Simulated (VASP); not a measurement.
# NbRu (P4/mmm) in VASP: notebook, part 3 of 7

VASP 6.6.1. Earlier steps stand in the parts before.

### Step 30. Equation of state, PBE, 14.75 Å³/atom

INCAR reads:

```
  PREC = Accurate
  ENCUT = 340
  EDIFF = 1E-6
  ISMEAR = -1
  SIGMA = 0.15
  LREAL = F
  LASPH = T
  NELM = 100
  ALGO = Normal
  ISIF = 2
  LWAVE = F
  LCHARG = F
  GGA = PE
  ADDGRID = F
```

KPOINTS reads:

```
Automatic mesh
0
Gamma
  10 10 9
```

POSCAR reads:

```
NbRu
1.0
    2.9696948977      0.0000000000      0.0000000000
    0.0000000000      2.9696948977      0.0000000000
    0.0000000000      0.0000000000      3.3458562515
Ru Nb
1 1
Direct
    0.5000000000      0.5000000000      0.5000000000
    0.0000000000      0.0000000000      0.0000000000
```

Potentials or basis: VASP PAW PBE potentials, release 64 (Ru, Nb_pv).

On the command line:

```console
$ cat potpaw_PBE.64/Ru/POTCAR potpaw_PBE.64/Nb_pv/POTCAR > POTCAR
$ mpirun -np 1 vasp_std > vasp.out
```

Run time: 17 s. Hardware: 1 thread of Intel Xeon Platinum 8488C (Sapphire Rapids), shared host; peak memory 0.14 GiB.

The run converged, but some of its settings lie outside the range that counts as converged, so its numbers aren't taken as properties of the crystal.

What came out:

```yaml
Free_energy: -19.5518 eV
Pressure: 24.6 GPa
Band_gap_on_the_k_mesh: none (metal or under the smearing width)
```

### Step 31. Equation of state, PBE, 15.67 Å³/atom

INCAR is that of step 30.

KPOINTS is that of step 30.

POSCAR reads:

```
NbRu
1.0
    3.0297049021      0.0000000000      0.0000000000
    0.0000000000      3.0297049021      0.0000000000
    0.0000000000      0.0000000000      3.4134675231
Ru Nb
1 1
Direct
    0.5000000000      0.5000000000      0.5000000000
    0.0000000000      0.0000000000      0.0000000000
```

On the command line:

```console
$ cat potpaw_PBE.64/Ru/POTCAR potpaw_PBE.64/Nb_pv/POTCAR > POTCAR
$ mpirun -np 1 vasp_std > vasp.out
```

Run time: 19 s. Hardware: 1 thread of Intel Xeon Platinum 8488C (Sapphire Rapids), shared host; peak memory 0.14 GiB.

The run converged, but some of its settings lie outside the range that counts as converged, so its numbers aren't taken as properties of the crystal.

Results:

| Quantity | Value |
| --- | --- |
| Free energy | -19.7282 eV |
| Pressure | 6.6 GPa |
| Band gap on the k mesh | none (metal or under the smearing width) |

### Step 32. Equation of state, PBE, 14.75 Å³/atom

Edit INCAR of step 31 so:

```diff
@@ -1,3 +1,3 @@
   PREC = Accurate
-  ENCUT = 340
+  ENCUT = 400
   EDIFF = 1E-6
```

KPOINTS is that of step 31.

POSCAR reads:

```
NbRu
1.0
    2.9696948977      0.0000000000      0.0000000000
    0.0000000000      2.9696948977      0.0000000000
    0.0000000000      0.0000000000      3.3458562515
Ru Nb
1 1
Direct
    0.5000000000      0.5000000000      0.5000000000
    0.0000000000      0.0000000000      0.0000000000
```

On the command line:

```console
$ cat potpaw_PBE.64/Ru/POTCAR potpaw_PBE.64/Nb_pv/POTCAR > POTCAR
$ mpirun -np 1 vasp_std > vasp.out
```

Wall time 19 s (1 thread of Intel Xeon Platinum 8488C (Sapphire Rapids), shared host); peak memory 0.15 GiB.

These settings aren't checked as converged: the numbers below hold their error.

What came out:

| Property | Result |
| --- | --- |
| Free energy | -19.5538 eV |
| Pressure | 25.0 GPa |
| Band gap on the k mesh | none (metal or under the smearing width) |

### Step 33. Equation of state, PBE, 15.67 Å³/atom

INCAR is that of step 32.

KPOINTS is that of step 32.

POSCAR reads:

```
NbRu
1.0
    3.0297049021      0.0000000000      0.0000000000
    0.0000000000      3.0297049021      0.0000000000
    0.0000000000      0.0000000000      3.4134675231
Ru Nb
1 1
Direct
    0.5000000000      0.5000000000      0.5000000000
    0.0000000000      0.0000000000      0.0000000000
```

Potentials or basis: VASP PAW PBE potentials, release 64 (Ru, Nb_pv).

On the command line:

```console
$ cat potpaw_PBE.64/Ru/POTCAR potpaw_PBE.64/Nb_pv/POTCAR > POTCAR
$ mpirun -np 1 vasp_std > vasp.out
```

It took 20 s on 1 thread of Intel Xeon Platinum 8488C (Sapphire Rapids), shared host; peak memory 0.15 GiB.

These settings aren't checked as converged: the numbers below hold their error.

What came out:

```yaml
Free_energy: -19.7303 eV
Pressure: 6.9 GPa
Band_gap_on_the_k_mesh: none (metal or under the smearing width)
```

### Step 34. Equation of state, PBE, 14.75 Å³/atom

Edit INCAR of step 33 so:

```diff
@@ -1,3 +1,3 @@
   PREC = Accurate
-  ENCUT = 400
+  ENCUT = 650
   EDIFF = 1E-6
```

KPOINTS reads:

```
Automatic mesh
0
Gamma
  8 8 7
```

POSCAR reads:

```
NbRu
1.0
    2.9696948977      0.0000000000      0.0000000000
    0.0000000000      2.9696948977      0.0000000000
    0.0000000000      0.0000000000      3.3458562515
Ru Nb
1 1
Direct
    0.5000000000      0.5000000000      0.5000000000
    0.0000000000      0.0000000000      0.0000000000
```

On the command line:

```console
$ cat potpaw_PBE.64/Ru/POTCAR potpaw_PBE.64/Nb_pv/POTCAR > POTCAR
$ mpirun -np 1 vasp_std > vasp.out
```

Run time: 22 s. Hardware: 1 thread of Intel Xeon Platinum 8488C (Sapphire Rapids), shared host; peak memory 0.18 GiB.

These settings aren't checked as converged: the numbers below hold their error.

Results:

| Property | Result |
| --- | --- |
| Free energy | -19.5594 eV |
| Pressure | 24.8 GPa |
| Band gap on the k mesh | none (metal or under the smearing width) |

### Step 35. Equation of state, PBE, 15.67 Å³/atom

INCAR is that of step 34.

KPOINTS is that of step 34.

POSCAR reads:

```
NbRu
1.0
    3.0297049021      0.0000000000      0.0000000000
    0.0000000000      3.0297049021      0.0000000000
    0.0000000000      0.0000000000      3.4134675231
Ru Nb
1 1
Direct
    0.5000000000      0.5000000000      0.5000000000
    0.0000000000      0.0000000000      0.0000000000
```

On the command line:

```console
$ cat potpaw_PBE.64/Ru/POTCAR potpaw_PBE.64/Nb_pv/POTCAR > POTCAR
$ mpirun -np 1 vasp_std > vasp.out
```

Wall time 25 s (1 thread of Intel Xeon Platinum 8488C (Sapphire Rapids), shared host); peak memory 0.18 GiB.

These settings aren't checked as converged: the numbers below hold their error.

What came out:

```yaml
Free_energy: -19.7343 eV
Pressure: 6.8 GPa
Band_gap_on_the_k_mesh: none (metal or under the smearing width)
```

### Step 36. Equation of state, PBE, 14.75 Å³/atom

Edit INCAR of step 35 so:

```diff
@@ -1,3 +1,3 @@
   PREC = Accurate
-  ENCUT = 650
+  ENCUT = 460
   EDIFF = 1E-6
```

KPOINTS reads:

```
Automatic mesh
0
Gamma
  10 10 9
```

POSCAR reads:

```
NbRu
1.0
    2.9696948977      0.0000000000      0.0000000000
    0.0000000000      2.9696948977      0.0000000000
    0.0000000000      0.0000000000      3.3458562515
Ru Nb
1 1
Direct
    0.5000000000      0.5000000000      0.5000000000
    0.0000000000      0.0000000000      0.0000000000
```

Potentials or basis: VASP PAW PBE potentials, release 64 (Ru, Nb_pv).

On the command line:

```console
$ cat potpaw_PBE.64/Ru/POTCAR potpaw_PBE.64/Nb_pv/POTCAR > POTCAR
$ mpirun -np 1 vasp_std > vasp.out
```

It took 17 s on 1 thread of Intel Xeon Platinum 8488C (Sapphire Rapids), shared host; peak memory 0.17 GiB.

The run converged, but some of its settings lie outside the range that counts as converged, so its numbers aren't taken as properties of the crystal.

What came out:

```yaml
Free_energy: -19.5539 eV
Pressure: 24.9 GPa
Band_gap_on_the_k_mesh: none (metal or under the smearing width)
```

### Step 37. Equation of state, PBE, 15.67 Å³/atom

INCAR is that of step 36.

KPOINTS is that of step 36.

POSCAR reads:

```
NbRu
1.0
    3.0297049021      0.0000000000      0.0000000000
    0.0000000000      3.0297049021      0.0000000000
    0.0000000000      0.0000000000      3.4134675231
Ru Nb
1 1
Direct
    0.5000000000      0.5000000000      0.5000000000
    0.0000000000      0.0000000000      0.0000000000
```

On the command line:

```console
$ cat potpaw_PBE.64/Ru/POTCAR potpaw_PBE.64/Nb_pv/POTCAR > POTCAR
$ mpirun -np 1 vasp_std > vasp.out
```

Run time: 19 s. Hardware: 1 thread of Intel Xeon Platinum 8488C (Sapphire Rapids), shared host; peak memory 0.17 GiB.

These settings aren't checked as converged: the numbers below hold their error.

Results:

```
Free energy            : -19.7305 eV
Pressure               : 6.8 GPa
Band gap on the k mesh : none (metal or under the smearing width)
```

### Step 38. Equation of state, PBE, 14.75 Å³/atom

Edit INCAR of step 37 so:

```diff
@@ -4,3 +4,3 @@
   ISMEAR = -1
-  SIGMA = 0.15
+  SIGMA = 0.4
   LREAL = F
```

KPOINTS is that of step 37.

POSCAR reads:

```
NbRu
1.0
    2.9696948977      0.0000000000      0.0000000000
    0.0000000000      2.9696948977      0.0000000000
    0.0000000000      0.0000000000      3.3458562515
Ru Nb
1 1
Direct
    0.5000000000      0.5000000000      0.5000000000
    0.0000000000      0.0000000000      0.0000000000
```

On the command line:

```console
$ cat potpaw_PBE.64/Ru/POTCAR potpaw_PBE.64/Nb_pv/POTCAR > POTCAR
$ mpirun -np 1 vasp_std > vasp.out
```

Wall time 19 s (1 thread of Intel Xeon Platinum 8488C (Sapphire Rapids), shared host); peak memory 0.17 GiB.

The run converged, but some of its settings lie outside the range that counts as converged, so its numbers aren't taken as properties of the crystal.

Results:

* Free energy: -19.9748 eV
* Pressure: 27.2 GPa
* Band gap on the k mesh: none (metal or under the smearing width)

### Step 39. Equation of state, PBE, 15.67 Å³/atom

INCAR is that of step 38.

KPOINTS is that of step 38.

POSCAR reads:

```
NbRu
1.0
    3.0297049021      0.0000000000      0.0000000000
    0.0000000000      3.0297049021      0.0000000000
    0.0000000000      0.0000000000      3.4134675231
Ru Nb
1 1
Direct
    0.5000000000      0.5000000000      0.5000000000
    0.0000000000      0.0000000000      0.0000000000
```

Potentials or basis: VASP PAW PBE potentials, release 64 (Ru, Nb_pv).

On the command line:

```console
$ cat potpaw_PBE.64/Ru/POTCAR potpaw_PBE.64/Nb_pv/POTCAR > POTCAR
$ mpirun -np 1 vasp_std > vasp.out
```

It took 19 s on 1 thread of Intel Xeon Platinum 8488C (Sapphire Rapids), shared host; peak memory 0.17 GiB.

These settings aren't checked as converged: the numbers below hold their error.

What came out:

| Property | Result |
| --- | --- |
| Free energy | -20.1784 eV |
| Pressure | 9.3 GPa |
| Band gap on the k mesh | none (metal or under the smearing width) |

### Step 40. Equation of state, PBE, 14.75 Å³/atom

Edit INCAR of step 39 so:

```diff
@@ -4,3 +4,3 @@
   ISMEAR = -1
-  SIGMA = 0.4
+  SIGMA = 0.2
   LREAL = F
```

KPOINTS is that of step 39.

POSCAR reads:

```
NbRu
1.0
    2.9696948977      0.0000000000      0.0000000000
    0.0000000000      2.9696948977      0.0000000000
    0.0000000000      0.0000000000      3.3458562515
Ru Nb
1 1
Direct
    0.5000000000      0.5000000000      0.5000000000
    0.0000000000      0.0000000000      0.0000000000
```

On the command line:

```console
$ cat potpaw_PBE.64/Ru/POTCAR potpaw_PBE.64/Nb_pv/POTCAR > POTCAR
$ mpirun -np 1 vasp_std > vasp.out
```

Run time: 18 s. Hardware: 1 thread of Intel Xeon Platinum 8488C (Sapphire Rapids), shared host; peak memory 0.17 GiB.

The run converged, but some of its settings lie outside the range that counts as converged, so its numbers aren't taken as properties of the crystal.

What came out:

* Free energy: -19.6097 eV
* Pressure: 25.2 GPa
* Band gap on the k mesh: none (metal or under the smearing width)

### Step 41. Equation of state, PBE, 15.67 Å³/atom

INCAR is that of step 40.

KPOINTS is that of step 40.

POSCAR reads:

```
NbRu
1.0
    3.0297049021      0.0000000000      0.0000000000
    0.0000000000      3.0297049021      0.0000000000
    0.0000000000      0.0000000000      3.4134675231
Ru Nb
1 1
Direct
    0.5000000000      0.5000000000      0.5000000000
    0.0000000000      0.0000000000      0.0000000000
```

On the command line:

```console
$ cat potpaw_PBE.64/Ru/POTCAR potpaw_PBE.64/Nb_pv/POTCAR > POTCAR
$ mpirun -np 1 vasp_std > vasp.out
```

Run time: 19 s. Hardware: 1 thread of Intel Xeon Platinum 8488C (Sapphire Rapids), shared host; peak memory 0.17 GiB.

The run converged, but some of its settings lie outside the range that counts as converged, so its numbers aren't taken as properties of the crystal.

Results:

```yaml
Free_energy: -19.7897 eV
Pressure: 7.2 GPa
Band_gap_on_the_k_mesh: none (metal or under the smearing width)
```

### Step 42. Equation of state, PBE, 14.75 Å³/atom

Edit INCAR of step 41 so:

```diff
@@ -4,3 +4,3 @@
   ISMEAR = -1
-  SIGMA = 0.2
+  SIGMA = 0.1
   LREAL = F
```

KPOINTS is that of step 41.

POSCAR reads:

```
NbRu
1.0
    2.9696948977      0.0000000000      0.0000000000
    0.0000000000      2.9696948977      0.0000000000
    0.0000000000      0.0000000000      3.3458562515
Ru Nb
1 1
Direct
    0.5000000000      0.5000000000      0.5000000000
    0.0000000000      0.0000000000      0.0000000000
```

Potentials or basis: VASP PAW PBE potentials, release 64 (Ru, Nb_pv).

On the command line:

```console
$ cat potpaw_PBE.64/Ru/POTCAR potpaw_PBE.64/Nb_pv/POTCAR > POTCAR
$ mpirun -np 1 vasp_std > vasp.out
```

Wall time 17 s (1 thread of Intel Xeon Platinum 8488C (Sapphire Rapids), shared host); peak memory 0.17 GiB.

These settings aren't checked as converged: the numbers below hold their error.

What came out:

| Quantity | Value |
| --- | --- |
| Free energy | -19.5137 eV |
| Pressure | 24.7 GPa |
| Band gap on the k mesh | none (metal or under the smearing width) |

### Step 43. Equation of state, PBE, 15.67 Å³/atom

INCAR is that of step 42.

KPOINTS is that of step 42.

POSCAR reads:

```
NbRu
1.0
    3.0297049021      0.0000000000      0.0000000000
    0.0000000000      3.0297049021      0.0000000000
    0.0000000000      0.0000000000      3.4134675231
Ru Nb
1 1
Direct
    0.5000000000      0.5000000000      0.5000000000
    0.0000000000      0.0000000000      0.0000000000
```

On the command line:

```console
$ cat potpaw_PBE.64/Ru/POTCAR potpaw_PBE.64/Nb_pv/POTCAR > POTCAR
$ mpirun -np 1 vasp_std > vasp.out
```

Wall time 18 s (1 thread of Intel Xeon Platinum 8488C (Sapphire Rapids), shared host); peak memory 0.17 GiB.

The run converged, but some of its settings lie outside the range that counts as converged, so its numbers aren't taken as properties of the crystal.

What came out:

* Free energy: -19.6876 eV
* Pressure: 6.6 GPa
* Band gap on the k mesh: none (metal or under the smearing width)

### Step 44. Equation of state, PBE, 14.75 Å³/atom

Edit INCAR of step 43 so:

```diff
@@ -4,3 +4,3 @@
   ISMEAR = -1
-  SIGMA = 0.1
+  SIGMA = 0.05
   LREAL = F
```

KPOINTS is that of step 43.

POSCAR reads:

```
NbRu
1.0
    2.9696948977      0.0000000000      0.0000000000
    0.0000000000      2.9696948977      0.0000000000
    0.0000000000      0.0000000000      3.3458562515
Ru Nb
1 1
Direct
    0.5000000000      0.5000000000      0.5000000000
    0.0000000000      0.0000000000      0.0000000000
```

On the command line:

```console
$ cat potpaw_PBE.64/Ru/POTCAR potpaw_PBE.64/Nb_pv/POTCAR > POTCAR
$ mpirun -np 1 vasp_std > vasp.out
```

Run time: 23 s. Hardware: 1 thread of Intel Xeon Platinum 8488C (Sapphire Rapids), shared host; peak memory 0.17 GiB.

The run converged, but some of its settings lie outside the range that counts as converged, so its numbers aren't taken as properties of the crystal.

Results:

```yaml
Free_energy: -19.4907 eV
Pressure: 24.5 GPa
Band_gap_on_the_k_mesh: none (metal or under the smearing width)
```

### Step 45. Equation of state, PBE, 15.67 Å³/atom

INCAR is that of step 44.

KPOINTS is that of step 44.

POSCAR reads:

```
NbRu
1.0
    3.0297049021      0.0000000000      0.0000000000
    0.0000000000      3.0297049021      0.0000000000
    0.0000000000      0.0000000000      3.4134675231
Ru Nb
1 1
Direct
    0.5000000000      0.5000000000      0.5000000000
    0.0000000000      0.0000000000      0.0000000000
```

Potentials or basis: VASP PAW PBE potentials, release 64 (Ru, Nb_pv).

On the command line:

```console
$ cat potpaw_PBE.64/Ru/POTCAR potpaw_PBE.64/Nb_pv/POTCAR > POTCAR
$ mpirun -np 1 vasp_std > vasp.out
```

Run time: 20 s. Hardware: 1 thread of Intel Xeon Platinum 8488C (Sapphire Rapids), shared host; peak memory 0.17 GiB.

The run converged, but some of its settings lie outside the range that counts as converged, so its numbers aren't taken as properties of the crystal.

Results:

```yaml
Free_energy: -19.6626 eV
Pressure: 6.4 GPa
Band_gap_on_the_k_mesh: none (metal or under the smearing width)
```

### Step 46. Equation of state, PBE, 14.75 Å³/atom

Edit INCAR of step 45 so:

```diff
@@ -4,3 +4,3 @@
   ISMEAR = -1
-  SIGMA = 0.05
+  SIGMA = 0.02
   LREAL = F
```

KPOINTS is that of step 45.

POSCAR reads:

```
NbRu
1.0
    2.9696948977      0.0000000000      0.0000000000
    0.0000000000      2.9696948977      0.0000000000
    0.0000000000      0.0000000000      3.3458562515
Ru Nb
1 1
Direct
    0.5000000000      0.5000000000      0.5000000000
    0.0000000000      0.0000000000      0.0000000000
```

On the command line:

```console
$ cat potpaw_PBE.64/Ru/POTCAR potpaw_PBE.64/Nb_pv/POTCAR > POTCAR
$ mpirun -np 1 vasp_std > vasp.out
```

It took 20 s on 1 thread of Intel Xeon Platinum 8488C (Sapphire Rapids), shared host; peak memory 0.17 GiB.

These settings aren't checked as converged: the numbers below hold their error.

What came out:

```yaml
Free_energy: -19.4852 eV
Pressure: 24.5 GPa
Band_gap_on_the_k_mesh: none (metal or under the smearing width)
```

### Step 47. Equation of state, PBE, 15.67 Å³/atom

INCAR is that of step 46.

KPOINTS is that of step 46.

POSCAR reads:

```
NbRu
1.0
    3.0297049021      0.0000000000      0.0000000000
    0.0000000000      3.0297049021      0.0000000000
    0.0000000000      0.0000000000      3.4134675231
Ru Nb
1 1
Direct
    0.5000000000      0.5000000000      0.5000000000
    0.0000000000      0.0000000000      0.0000000000
```

On the command line:

```console
$ cat potpaw_PBE.64/Ru/POTCAR potpaw_PBE.64/Nb_pv/POTCAR > POTCAR
$ mpirun -np 1 vasp_std > vasp.out
```

Run time: 18 s. Hardware: 1 thread of Intel Xeon Platinum 8488C (Sapphire Rapids), shared host; peak memory 0.17 GiB.

The run converged, but some of its settings lie outside the range that counts as converged, so its numbers aren't taken as properties of the crystal.

What came out:

```
Free energy            : -19.6565 eV
Pressure               : 6.3 GPa
Band gap on the k mesh : none (metal or under the smearing width)
```

### Step 48. Equation of state, PBE, 14.75 Å³/atom

Edit INCAR of step 47 so:

```diff
@@ -1,2 +1,2 @@
-  PREC = Accurate
+  PREC = Low
   ENCUT = 460
@@ -4,3 +4,3 @@
   ISMEAR = -1
-  SIGMA = 0.02
+  SIGMA = 0.15
   LREAL = F
```

KPOINTS is that of step 47.

POSCAR reads:

```
NbRu
1.0
    2.9696948977      0.0000000000      0.0000000000
    0.0000000000      2.9696948977      0.0000000000
    0.0000000000      0.0000000000      3.3458562515
Ru Nb
1 1
Direct
    0.5000000000      0.5000000000      0.5000000000
    0.0000000000      0.0000000000      0.0000000000
```

Potentials or basis: VASP PAW PBE potentials, release 64 (Ru, Nb_pv).

On the command line:

```console
$ cat potpaw_PBE.64/Ru/POTCAR potpaw_PBE.64/Nb_pv/POTCAR > POTCAR
$ mpirun -np 1 vasp_std > vasp.out
```

Run time: 11 s. Hardware: 1 thread of Intel Xeon Platinum 8488C (Sapphire Rapids), shared host; peak memory 0.14 GiB.

These settings aren't checked as converged: the numbers below hold their error.

Results:

```
Free energy            : -19.5548 eV
Pressure               : 25.0 GPa
Band gap on the k mesh : none (metal or under the smearing width)
```

### Step 49. Equation of state, PBE, 15.67 Å³/atom

INCAR is that of step 48.

KPOINTS is that of step 48.

POSCAR reads:

```
NbRu
1.0
    3.0297049021      0.0000000000      0.0000000000
    0.0000000000      3.0297049021      0.0000000000
    0.0000000000      0.0000000000      3.4134675231
Ru Nb
1 1
Direct
    0.5000000000      0.5000000000      0.5000000000
    0.0000000000      0.0000000000      0.0000000000
```

On the command line:

```console
$ cat potpaw_PBE.64/Ru/POTCAR potpaw_PBE.64/Nb_pv/POTCAR > POTCAR
$ mpirun -np 1 vasp_std > vasp.out
```

It took 11 s on 1 thread of Intel Xeon Platinum 8488C (Sapphire Rapids), shared host; peak memory 0.14 GiB.

The run converged, but some of its settings lie outside the range that counts as converged, so its numbers aren't taken as properties of the crystal.

Results:

* Free energy: -19.7319 eV
* Pressure: 6.9 GPa
* Band gap on the k mesh: none (metal or under the smearing width)

### Step 50. Equation of state, PBE, 14.75 Å³/atom

Edit INCAR of step 49 so:

```diff
@@ -1,2 +1,2 @@
-  PREC = Low
+  PREC = Normal
   ENCUT = 460
```

KPOINTS is that of step 49.

POSCAR reads:

```
NbRu
1.0
    2.9696948977      0.0000000000      0.0000000000
    0.0000000000      2.9696948977      0.0000000000
    0.0000000000      0.0000000000      3.3458562515
Ru Nb
1 1
Direct
    0.5000000000      0.5000000000      0.5000000000
    0.0000000000      0.0000000000      0.0000000000
```

On the command line:

```console
$ cat potpaw_PBE.64/Ru/POTCAR potpaw_PBE.64/Nb_pv/POTCAR > POTCAR
$ mpirun -np 1 vasp_std > vasp.out
```

Wall time 10 s (1 thread of Intel Xeon Platinum 8488C (Sapphire Rapids), shared host); peak memory 0.15 GiB.

The run converged, but some of its settings lie outside the range that counts as converged, so its numbers aren't taken as properties of the crystal.

Results:

```
Free energy            : -19.5539 eV
Pressure               : 24.9 GPa
Band gap on the k mesh : none (metal or under the smearing width)
```

(Part 3 of 7 ends here.)
